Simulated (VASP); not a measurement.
# Cd (Im-3m) in VASP: single point with LDA

Aim: the single point of Cd with LDA.

Program: VASP 6.6.1. These are calculated values, not measurements. Logs are shortened: lines on timing, memory, paths and dates and some standing lists are left out, and cuts for length are marked.

## (1) The crystal as given

The structure is cubic, space group Im-3m (No. 229). Conventional cell: a = 3.569 Å, b = 3.569 Å, c = 3.569 Å, α = 90.00°, β = 90.00°, γ = 90.00°. Cd (site symmetry m-3m) has 8 Cd at 3.09 Å as nearest neighbours.

This isn't the form of Cd at room conditions, which is hcp.

## (2) Single point, LDA, non-collinear spin, zero start, spin-orbit coupling

Contents of INCAR:

```
SYSTEM = Cd
PREC = Accurate
ENCUT = 520
EDIFF = 1E-6
ISMEAR = -1
SIGMA = 0.05
LREAL = .FALSE.
LASPH = .TRUE.
NELM = 150
ALGO = Normal
ISIF = 2
LWAVE = .FALSE.
LCHARG = .FALSE.
LNONCOLLINEAR = .TRUE.
MAGMOM = 0 0 0
LORBIT = 11
LSORBIT = .TRUE.
GGA_COMPAT = .FALSE.
LORBMOM = .TRUE.
NBANDS = 23
```

Contents of KPOINTS:

```
regular mesh
0
G
  8 8 8
  0 0 0
```

Contents of POSCAR:

```
Cd
1.0
   -1.7843220000      1.7843220000      1.7843220000
    1.7843220000     -1.7843220000      1.7843220000
    1.7843220000      1.7843220000     -1.7843220000
Cd
1
Direct
    0.0000000000      0.0000000000      0.0000000000
```

Potentials or basis: VASP PAW LDA potentials, release 64 (Cd).

Started as:

```console
> cat potpaw_LDA.64/Cd/POTCAR > POTCAR
> mpirun -np 1 vasp_ncl > vasp.out
```

OUTCAR:

```text
SYSTEM = Cd
   PREC = Accurate
   ENCUT = 520
   EDIFF = 1E-6
   ISMEAR = -1
   LREAL = .FALSE.
   LASPH = .TRUE.
   NELM = 150
   ISIF = 2
   LNONCOLLINEAR = .TRUE.
   LORBIT = 11
   LSORBIT = .TRUE.

 ion  position               nearest neighbor table
   1  0.000  0.000  0.000-

  LATTYP: Found a body centered cubic cell.
 ALAT       =     3.5686440000

  Lattice vectors:

 A1 = (  -1.7843220000,   1.7843220000,   1.7843220000)
 A2 = (   1.7843220000,  -1.7843220000,   1.7843220000)
 A3 = (   1.7843220000,   1.7843220000,  -1.7843220000)

Analysis of symmetry for initial positions (statically):
=====================================================================
 Subroutine PRICEL returns:
 Original cell was already a primitive cell.

 Routine SETGRP: Setting up the symmetry group for a
 body centered cubic supercell.

 Subroutine GETGRP returns: Found 48 space group operations
 (whereof 48 operations were pure point group operations)
 out of a pool of 48 trial point group operations.

The static configuration has the point symmetry O_h .

Analysis of symmetry for dynamics (positions and initial velocities):
=====================================================================
 Subroutine PRICEL returns:
 Original cell was already a primitive cell.

 Routine SETGRP: Setting up the symmetry group for a
 body centered cubic supercell.

 Subroutine GETGRP returns: Found 48 space group operations
 (whereof 48 operations were pure point group operations)
 out of a pool of 48 trial point group operations.

The dynamic configuration has the point symmetry O_h .

Analysis of structural, dynamic, and magnetic symmetry:
=====================================================================
 Subroutine PRICEL returns:
 Original cell was already a primitive cell.

 Routine SETGRP: Setting up the symmetry group for a
 body centered cubic supercell.

 Subroutine GETGRP returns: Found 48 space group operations
 (whereof 48 operations were pure point group operations)
 out of a pool of 48 trial point group operations.

The overall configuration has the point symmetry O_h .

 Subroutine INISYM returns: Found 48 space group operations
 (whereof 48 operations are pure point group operations),
 and found     1 'primitive' translations

----------------------------------------------------------------------------------------

[... 140 lines left out ...]

 E-fermi :   2.1457     XC(G=0): -11.1156

 val. band max:        2.0954136402   @ k =   0.3750   0.2500   0.0000
 cond. band min:       2.1464013283   @ k =   0.3750   0.2500   0.0000
 fundamental gap:      0.0509876881
 Fermi energy:         2.1457413271

 k-point     1 :       0.0000    0.0000    0.0000
  band No.  band energies     occupation
      1      -7.0250      1.00000
      2      -7.0250      1.00000
      3      -7.0250      1.00000
      4      -7.0250      1.00000
      5      -6.4849      1.00000
      6      -6.4849      1.00000
[... 613 lines left out ...]
     22      18.7693      0.00000
     23      21.4527      0.00000

 [... further k-points ...]
[... 5 lines left out ...]
  --------------------------------------------------------------------------------------
  -------------------------------------------------------------------------------------
  Total       -0.6973840     -0.6973840     -0.6973840     -0.0000000      0.0000000     -0.0000000
  in kB      -49.1703048    -49.1703048    -49.1703048     -0.0000000      0.0000000     -0.0000000
  external PRESSURE =     -49.1703048 kB  Pullay stress =       0.0000000 kB

 VOLUME and BASIS-vectors are now :
 -----------------------------------------------------------------------------
  energy-cutoff  :      520.00
  volume of cell :       22.72
      direct lattice vectors                 reciprocal lattice vectors
    -1.784322000  1.784322000  1.784322000     0.000000000  0.280218481  0.280218481
     1.784322000 -1.784322000  1.784322000     0.280218481  0.000000000  0.280218481
     1.784322000  1.784322000 -1.784322000     0.280218481  0.280218481  0.000000000

 POSITION                                       TOTAL-FORCE (eV/Angst)
 -----------------------------------------------------------------------------------
      0.00000      0.00000      0.00000        -0.000000      0.000000      0.000000
 -----------------------------------------------------------------------------------
    total drift:                                0.000000      0.000000     -0.000000

  FREE ENERGIE OF THE ION-ELECTRON SYSTEM (eV)
  ---------------------------------------------------
  free  energy   TOTEN  =        -1.4092029326 eV

  energy  without entropy=       -1.4025194961  energy(sigma->0) =       -1.40586121

 orbital moment (x)

 # of ion     p       d       tot
 ----------------------------------------
  1         0.000   0.000   0.000
 ----------------------------------------
            0.000   0.000   0.000

 orbital moment (y)

 # of ion     p       d       tot
 ----------------------------------------
  1         0.000  -0.000  -0.000
 ----------------------------------------
            0.000  -0.000  -0.000

 orbital moment (z)

 # of ion     p       d       tot
 ----------------------------------------
  1         0.000   0.000   0.000
 ----------------------------------------
            0.000   0.000   0.000

 Spin-Orbit-Coupling matrix elements

 Ion:    1  E_soc:     -0.0595306
 l=   1
     0.0000000    -0.0025483    -0.0025483
    -0.0025483     0.0000000    -0.0025483
    -0.0025483    -0.0025483     0.0000000
 l=   2
     0.0000000    -0.0014900     0.0000000    -0.0014900    -0.0058835
    -0.0014900     0.0000000    -0.0044126    -0.0014900    -0.0014709
     0.0000000    -0.0044126     0.0000000    -0.0044126     0.0000000
    -0.0014900    -0.0014900    -0.0044126     0.0000000    -0.0014709
    -0.0058835    -0.0014709     0.0000000    -0.0014709     0.0000000
 l=   3
     0.0000000     0.0000000     0.0000000     0.0000000     0.0000000     0.0000000     0.0000000
     0.0000000     0.0000000     0.0000000     0.0000000     0.0000000     0.0000000     0.0000000
     0.0000000     0.0000000     0.0000000     0.0000000     0.0000000     0.0000000     0.0000000
     0.0000000     0.0000000     0.0000000     0.0000000     0.0000000     0.0000000     0.0000000
     0.0000000     0.0000000     0.0000000     0.0000000     0.0000000     0.0000000     0.0000000
     0.0000000     0.0000000     0.0000000     0.0000000     0.0000000     0.0000000     0.0000000
     0.0000000     0.0000000     0.0000000     0.0000000     0.0000000     0.0000000     0.0000000

 total charge

# of ion       s       p       d       tot
------------------------------------------
    1        0.559   0.253   9.483  10.296

 magnetization (x)

# of ion       s       p       d       tot
------------------------------------------
    1       -0.000   0.000  -0.000  -0.000

 magnetization (y)

# of ion       s       p       d       tot
------------------------------------------
    1        0.000   0.000   0.000   0.000

 magnetization (z)

# of ion       s       p       d       tot
------------------------------------------
    1        0.000   0.000  -0.000  -0.000
```

OSZICAR:

```text
N       E                     dE             d eps       ncg     rms          rms(c)
DAV:   1     0.934246899163E+02    0.93425E+02   -0.63385E+03  1366   0.103E+03
DAV:   2     0.946140211845E+00   -0.92479E+02   -0.86168E+02  1467   0.289E+02
DAV:   3    -0.146814123797E+01   -0.24143E+01   -0.24091E+01  1586   0.526E+01
DAV:   4    -0.147294988054E+01   -0.48086E-02   -0.48085E-02  1548   0.237E+00
DAV:   5    -0.147296633974E+01   -0.16459E-04   -0.16459E-04  1615   0.130E-01    0.300E+00
DAV:   6    -0.141629875919E+01    0.56668E-01   -0.98753E-02  1538   0.485E+00    0.245E+00
DAV:   7    -0.141033505412E+01    0.59637E-02   -0.80135E-03  1554   0.946E-01    0.122E+00
DAV:   8    -0.140919725372E+01    0.11378E-02   -0.12532E-03  1474   0.516E-01    0.207E-01
DAV:   9    -0.140919915432E+01   -0.19006E-05   -0.46682E-06  1606   0.213E-02    0.324E-02
DAV:  10    -0.140920284566E+01   -0.36913E-05   -0.19181E-06  1510   0.163E-02    0.433E-03
DAV:  11    -0.140920293264E+01   -0.86983E-07   -0.81179E-07   922   0.141E-02
   1 F= -.14092029E+01 E0= -.14058612E+01  d E =-.668344E-02  mag=    -0.0000     0.0000     0.0000
```

stdout:

```text
POSCAR found type information on POSCAR Cd
 POSCAR found :  1 types and       1 ions
 scaLAPACK will be used
 LDA part: xc-table for (Slater(with rela. corr.)+CA(PZ))
 , standard interpolation
 POSCAR, INCAR and KPOINTS ok, starting setup
 FFT: planning ... GRIDC
 FFT: planning ... GRID_SOFT
 FFT: planning ... GRID
 WAVECAR not read
 entering main loop
```

It took 9.9 s on 1 thread of Intel Xeon 6975P-C (Granite Rapids), shared host; peak memory 0.17 GiB.

Results:

| Quantity | Value |
| --- | --- |
| Free energy | -1.4092 eV |
| Pressure | -4.9 GPa |
| Net moment | 0.00 μB per cell |
| Valence electrons inside the program's atomic spheres | Cd 10.30 |

Moments on the atoms (μB; x, y, z):
```
Cd  0.00 0.00 0.00
```
